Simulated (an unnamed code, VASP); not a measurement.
## Ca8C15F (F_C): VASP beside the unnamed code

Aim: how closely do two programs agree when they are given the same cell, functional and k mesh? The cell is taken from a series of runs on this material, whose earlier steps may have relaxed, scaled, displaced or heated it; both programs get it as it stands.

Calculated with the unnamed code; plane waves, with VASP 6.6.1 beside it; PBE0.

## (1) Set-up

The cell holds 24 atoms: 8 Ca, 15 C and 1 F. Its edges and angles: a = 8.357 Å, b = 8.325 Å, c = 7.694 Å, α = 62.7°, β = 86.9°, γ = 54.9°. It derives from CaC2 (CaC2 (C2/c)). Nearest the centre at fractional (0.542, 0.397, 0.318): F24 at 0.21 Å, C16 at 1.37 Å, Ca2 at 2.44 Å, Ca4 at 2.67 Å, Ca1 at 2.77 Å, Ca7 at 2.87 Å, Ca8 at 2.94 Å, C18 at 3.21 Å. The cell carries charge −1.

Structure file:

```
Ca C F
1.0
    -2.09690    4.08413    6.98256
     4.42275    0.00000    7.05344
     6.51965    4.08413    0.07088
Ca C F
8 15 1
Direct
  0.29523 0.46198 0.02676
  0.30094 0.46473 0.52083
  0.80424 0.94725 0.03787
  0.81156 0.93812 0.54233
  0.20675 0.03778 0.47059
  0.20634 0.03169 0.97795
  0.70283 0.54857 0.47123
  0.69413 0.54772 0.97232
  0.08061 0.47593 0.28203
  0.07922 0.49398 0.76869
  0.57849 0.98775 0.28763
  0.58012 0.99135 0.77272
  0.04574 0.89969 0.30956
  0.04281 0.89838 0.80394
  0.55538 0.37989 0.81660
  0.41612 0.63216 0.19099
  0.46070 0.59289 0.69820
  0.94003 0.11540 0.19004
  0.94792 0.11243 0.68944
  0.42204 0.02501 0.21362
  0.42276 0.01941 0.71781
  0.92430 0.50044 0.23124
  0.91842 0.52295 0.72374
  0.57050 0.36915 0.31929
```

## (2) VASP: single point, PBE0

A single point takes one fixed geometry, so differences don't come from the geometry; what else differs is listed under the comparison.

Lines of VASP's logs that name or quote its potential files are left out.

The run reads the wave functions of an earlier VASP run, which isn't shown here.

Contents of INCAR:

```
SYSTEM = Ca8C15F
PREC = Accurate
ENCUT = 520
EDIFF = 1E-06
NELM = 100
ISMEAR = 0
SIGMA = 0.01
LREAL = Auto
ALGO = Normal
LHFCALC = .TRUE.
AEXX = 0.25
GGA = PE
LASPH = .TRUE.
NELECT = 148
NBANDS = 98
PRECFOCK = Fast
LORBIT = 11
LWAVE = .FALSE.
LCHARG = .FALSE.
ISIF = 2
```

Contents of POSCAR:

```
Ca8C15F
1.0
   -2.0969010015      4.0841291330      6.9825603559
    4.4227459330      0.0000000000      7.0534447563
    6.5196469345      4.0841291330      0.0708844004
Ca C F
8 15 1
Direct
    0.2952309828      0.4619752938      0.0267559957
    0.3009441386      0.4647289608      0.5208332707
    0.8042416387      0.9472472417      0.0378731708
    0.8115586035      0.9381198346      0.5423321350
    0.2067532385      0.0377750087      0.4705896217
    0.2063446732      0.0316880429      0.9779540708
    0.7028259033      0.5485691549      0.4712340130
    0.6941279912      0.5477184870      0.9723208714
    0.0806081842      0.4759344987      0.2820281522
    0.0792198947      0.4939818192      0.7686907570
    0.5784917345      0.9877546133      0.2876321734
    0.5801183697      0.9913459279      0.7727206536
    0.0457374984      0.8996939524      0.3095593212
    0.0428091126      0.8983803002      0.8039447142
    0.5553817136      0.3798921640      0.8166038906
    0.4161247469      0.6321612197      0.1909874787
    0.4607029134      0.5928859911      0.6982004020
    0.9400346694      0.1153983101      0.1900424929
    0.9479153729      0.1124273596      0.6894372838
    0.4220422240      0.0250053356      0.2136170714
    0.4227561920      0.0194118491      0.7178121821
    0.9243014699      0.5004352360      0.2312443554
    0.9184167302      0.5229466609      0.7237444484
    0.5704969707      0.3691490863      0.3192877431
```

Contents of KPOINTS:

```
Automatic mesh
0
Gamma
1 1 1
0 0 0
```

PAW data sets: Ca_sv, C and F (PBE family, release 64).

The run is started by

```
> export OMP_NUM_THREADS=3
> mpirun -np 1 vasp_gam
```

Numbers of over 12 decimals in the logs are rounded to 6 here.

Output:

```text
[banner, memory and clock lines left out]
running    1 mpi-ranks, on    1 nodes
 distrk:  each k-point on    1 cores,    1 groups
 distr:  one band on    1 cores,    1 groups
 Offloading initialized ...    1 GPUs detected
 POSCAR found type information on POSCAR CaC F
 POSCAR found :  3 types and      24 ions
 LDA part: xc-table for (Slater+PW92), standard interpolation
 found WAVECAR, reading the header
 POSCAR, INCAR and KPOINTS ok, starting setup
 FFT: planning ... GRIDC
 FFT: planning ... GRID_SOFT
 FFT: planning ... GRID
 reading WAVECAR
 the WAVECAR file was read successfully
 initial charge from wavefunction
 entering main loop
       N       E                     dE             d eps       ncg     rms          rms(c)
DAV:   1    -0.184317292166E+03   -0.18432E+03   -0.40676E+00   196   0.618E+00    0.175E+00
DAV:   2    -0.184366013637E+03   -0.48721E-01   -0.23658E-01   248   0.148E+00    0.117E+00
DAV:   3    -0.184353431457E+03    0.12582E-01   -0.56430E-02   248   0.702E-01    0.679E-01
DAV:   4    -0.184351114378E+03    0.23171E-02   -0.11588E-02   272   0.309E-01    0.410E-01
DAV:   5    -0.184349138950E+03    0.19754E-02   -0.37069E-03   240   0.180E-01    0.210E-01
DAV:   6    -0.184348932801E+03    0.20615E-03   -0.17929E-03   264   0.941E-02    0.115E-01
DAV:   7    -0.184348779046E+03    0.15376E-03   -0.17105E-04   272   0.403E-02    0.666E-02
DAV:   8    -0.184348741981E+03    0.37064E-04   -0.27761E-04   248   0.274E-02    0.402E-02
DAV:   9    -0.184348743131E+03   -0.11503E-05   -0.39335E-05   240   0.140E-02    0.253E-02
DAV:  10    -0.184348736057E+03    0.70743E-05   -0.30098E-05   192   0.116E-02    0.130E-02
DAV:  11    -0.184348739096E+03   -0.30385E-05   -0.11188E-05   176   0.617E-03    0.857E-03
DAV:  12    -0.184348739056E+03    0.39223E-07   -0.20613E-06   166   0.418E-03
   1 F= -.18434874E+03 E0= -.18434874E+03  d E =-.211602E-96
```

OUTCAR, selected parts (step 2):

```text
NELECT = 148

 ion  position               nearest neighbor table
   1  0.295  0.462  0.027-  14 2.54  10 2.57   9 2.58  15 2.59
   2  0.301  0.465  0.521-  13 2.53  10 2.58   9 2.61
   3  0.804  0.947  0.038-  15 2.52  14 2.59  12 2.60  11 2.61
   4  0.812  0.938  0.542-  24 2.51  12 2.54  11 2.56  13 2.56  10 2.59  23 2.62
   5  0.207  0.038  0.471-  21 2.59  17 2.59  20 2.60
   6  0.206  0.032  0.978-  16 2.33  20 2.59  21 2.62
   7  0.703  0.549  0.471-  19 2.54  22 2.54  23 2.57  17 2.57
   8  0.694  0.548  0.972-  18 2.52  22 2.58  23 2.60
   9  0.081  0.476  0.282-  22 1.26   1 2.58   2 2.61
  10  0.079  0.494  0.769-  23 1.26   1 2.57   2 2.58   4 2.59
  11  0.578  0.988  0.288-  20 1.26   4 2.56   3 2.61
  12  0.580  0.991  0.773-  21 1.26   4 2.54   3 2.60
  13  0.046  0.900  0.310-  18 1.27   2 2.53   4 2.56
  14  0.043  0.898  0.804-  19 1.26   1 2.54   3 2.59
  15  0.555  0.380  0.817-  17 1.26   3 2.52   1 2.59
  16  0.416  0.632  0.191-  24 1.53   6 2.33
  17  0.461  0.593  0.698-  15 1.26   7 2.57   5 2.59
  18  0.940  0.115  0.190-  13 1.27   8 2.52
  19  0.948  0.112  0.689-  14 1.26   7 2.54
  20  0.422  0.025  0.214-  11 1.26   6 2.59   5 2.60
  21  0.423  0.019  0.718-  12 1.26   5 2.59   6 2.62
  22  0.924  0.500  0.231-   9 1.26   7 2.54   8 2.58
  23  0.918  0.523  0.724-  10 1.26   7 2.57   8 2.60   4 2.62
  24  0.570  0.369  0.319-  16 1.53   4 2.51

  LATTYP: Found a base centered monoclinic cell.
 ALAT       =    13.0400645319
 B/A-ratio  =     0.6263970739
 C/A-ratio  =     0.6384453629
 COS(beta)  =    -0.5404166761

 Subroutine GETGRP returns: Found  1 space group operations
 (whereof  1 operations were pure point group operations)

The static configuration has the point symmetry C_1 .

 Found      1 irreducible k-points:

   k-points           NKPTS =      1   k-points in BZ     NKDIM =      1   number of bands    NBANDS=     98

   dimension x,y,z NGX =    64 NGY =   64 NGZ =   60
   dimension x,y,z NGXF=   128 NGYF=  128 NGZF=  120

   ENCUT  =  520.0 eV  38.22 Ry    6.18 a.u.  15.54 15.48 14.30*2*pi/ulx,y,z

 k-points in reciprocal lattice and weights: Automatic mesh
   0.00000000  0.00000000  0.00000000       1.000

  exchange ACFDT corr.  =         0.00000000  see jH, gK, PRB 81, 115126

 average (electrostatic) potential at core
       1 -40.7745       2 -40.6958       3 -40.8473       4 -40.8214       5 -40.8732
       6 -40.4422       7 -40.7364       8 -40.6299       9 -46.6881      10 -46.5447
      11 -46.5417      12 -46.4888      13 -46.6545      14 -46.6356      15 -46.6270
      16 -47.8343      17 -46.6930      18 -46.5216      19 -46.5784      20 -46.6321
      21 -46.5605      22 -46.6684      23 -46.5523      24 -72.1131

 E-fermi :   1.7748

 k-point     1 :       0.0000    0.0000    0.0000
  band No.  band energies     occupation
    ...
     70      -0.6266      2.00000
     71      -0.5189      2.00000
     72      -0.4355      2.00000
     73       1.5564      2.00000
     74       1.6274      2.00000
     75       4.5786      0.00000
     76       5.0409      0.00000
     77       5.3880      0.00000
     78       5.6945      0.00000
     79       6.3336      0.00000
    ...

  Total        9.7973462      3.7239212     -0.9240393     -3.5475818     -0.2792618     -0.7567382
  in kB       42.0760648     15.9928971     -3.9684154    -15.2355831     -1.1993284     -3.2499175
  external PRESSURE =      18.0335155 kB  Pullay stress =       0.0000000 kB

  energy-cutoff  :      520.00
  volume of cell :      373.06
      direct lattice vectors                 reciprocal lattice vectors
    -2.096901002  4.084129133  6.982560356    -0.077217692  0.122425120  0.048418077
     4.422745933  0.000000000  7.053444756     0.075665676 -0.122425120  0.094329787
     6.519646934  4.084129133  0.070884400     0.077217692  0.122425120 -0.048418077

 POSITION                                       TOTAL-FORCE (eV/Angst)
 -----------------------------------------------------------------------------------
      1.59857      1.31504      5.32188         0.112998      0.091499      0.104606
      4.81998      3.35625      5.41622        -0.147748     -0.066919      0.120968
      2.74994      3.43931     12.29971         0.000558      0.012352     -0.028354
      5.98312      5.52946     12.32218         0.059847     -0.145496      0.109210
      2.80161      2.76636      1.74347        -0.021022      0.024255     -0.006191
      6.08338      4.83683      1.73365        -0.055100      0.128210     -0.075571
      4.02471      4.79501      8.81023        -0.080791     -0.130798     -0.083447
      7.30609      6.80599      8.77902         0.183598      0.009122     -0.081374
      3.77463      1.48105      3.93982         0.114438     -0.544070     -0.650824
      7.03023      3.46298      4.09192         0.155807     -0.585198     -0.745829
      5.03081      3.53736     11.02681         0.061279     -0.587597     -0.565775
      8.20589      5.52517     11.09789         0.113848     -0.580249     -0.650618
      5.90143      1.45108      6.68725         0.351293     -0.611452      0.505581
      9.12498      3.45825      6.69258         0.230376     -0.605538      0.569417
      5.83956      5.60337      6.61542         0.230237     -0.596449      0.618668
      3.16849      2.47952      7.37807         0.099630     -0.231298      0.196929
      6.20816      4.73311      7.44827        -0.217895      0.592546     -0.612472
     -0.22177      4.61538      7.39128        -0.273123      0.600623     -0.529424
      3.00444      6.68716      7.46075        -0.254218      0.556197     -0.574929
      0.61832      2.59611      3.13845        -0.040288      0.579412      0.601635
      3.87926      4.65823      3.13972        -0.127554      0.554744      0.667454
      1.78276      4.71940     10.00017        -0.121601      0.539794      0.682100
      5.10559      6.70680     10.15278        -0.186216      0.637899      0.687104
      2.51802      3.63400      6.60993        -0.188354      0.358413     -0.258864
 -----------------------------------------------------------------------------------
    total drift:                               -0.007576     -0.012917     -0.004300

  FREE ENERGIE OF THE ION-ELECTRON SYSTEM (eV)
  ---------------------------------------------------
  free  energy   TOTEN  =      -184.3487390564 eV

  energy  without entropy=     -184.3487390564  energy(sigma->0) =     -184.34873906

 total charge
# of ion       s       p       d       tot
------------------------------------------
    1        2.028   5.866   0.228   8.121
    2        2.026   5.866   0.231   8.123
    3        2.028   5.872   0.208   8.107
    4        2.030   5.870   0.231   8.131
    5        2.028   5.872   0.202   8.102
    6        2.025   5.863   0.251   8.140
    7        2.029   5.870   0.222   8.122
    8        2.030   5.869   0.221   8.120
    9        0.947   1.600   0.000   2.546
   10        0.946   1.597   0.000   2.543
   11        0.944   1.604   0.000   2.548
   12        0.946   1.604   0.000   2.549
   13        0.945   1.582   0.000   2.527
   14        0.945   1.591   0.000   2.537
   15        0.949   1.593   0.000   2.542
   16        0.940   1.252   0.000   2.192
   17        0.945   1.599   0.000   2.544
   18        0.942   1.591   0.000   2.533
   19        0.944   1.592   0.000   2.536
   20        0.947   1.589   0.000   2.536
   21        0.948   1.590   0.000   2.538
   22        0.946   1.604   0.000   2.550
   23        0.946   1.595   0.000   2.541
   24        1.754   4.352   0.000   6.105
--------------------------------------------------
tot         32.155  74.883   1.794 108.833
```

The run ends at a pressure of 1.80 GPa, with forces up to 0.96 eV/Å.

[end of part 1 of 2]

[Lines on the potential files, build, host, timing and source positions are cut from VASP's logs without a mark.]

[Logs are printed without paths, hosts, clocks, repeated set-up lines and the standing remarks that a program may print on its own settings, such as how far it seeks lower states.]

[Hosts, paths, dates, database ids (printed as entryN), source tags and the programs' standing remarks are cut or masked in the printed files.]

[VASP runs that did not converge can be left out without a line of their own.]
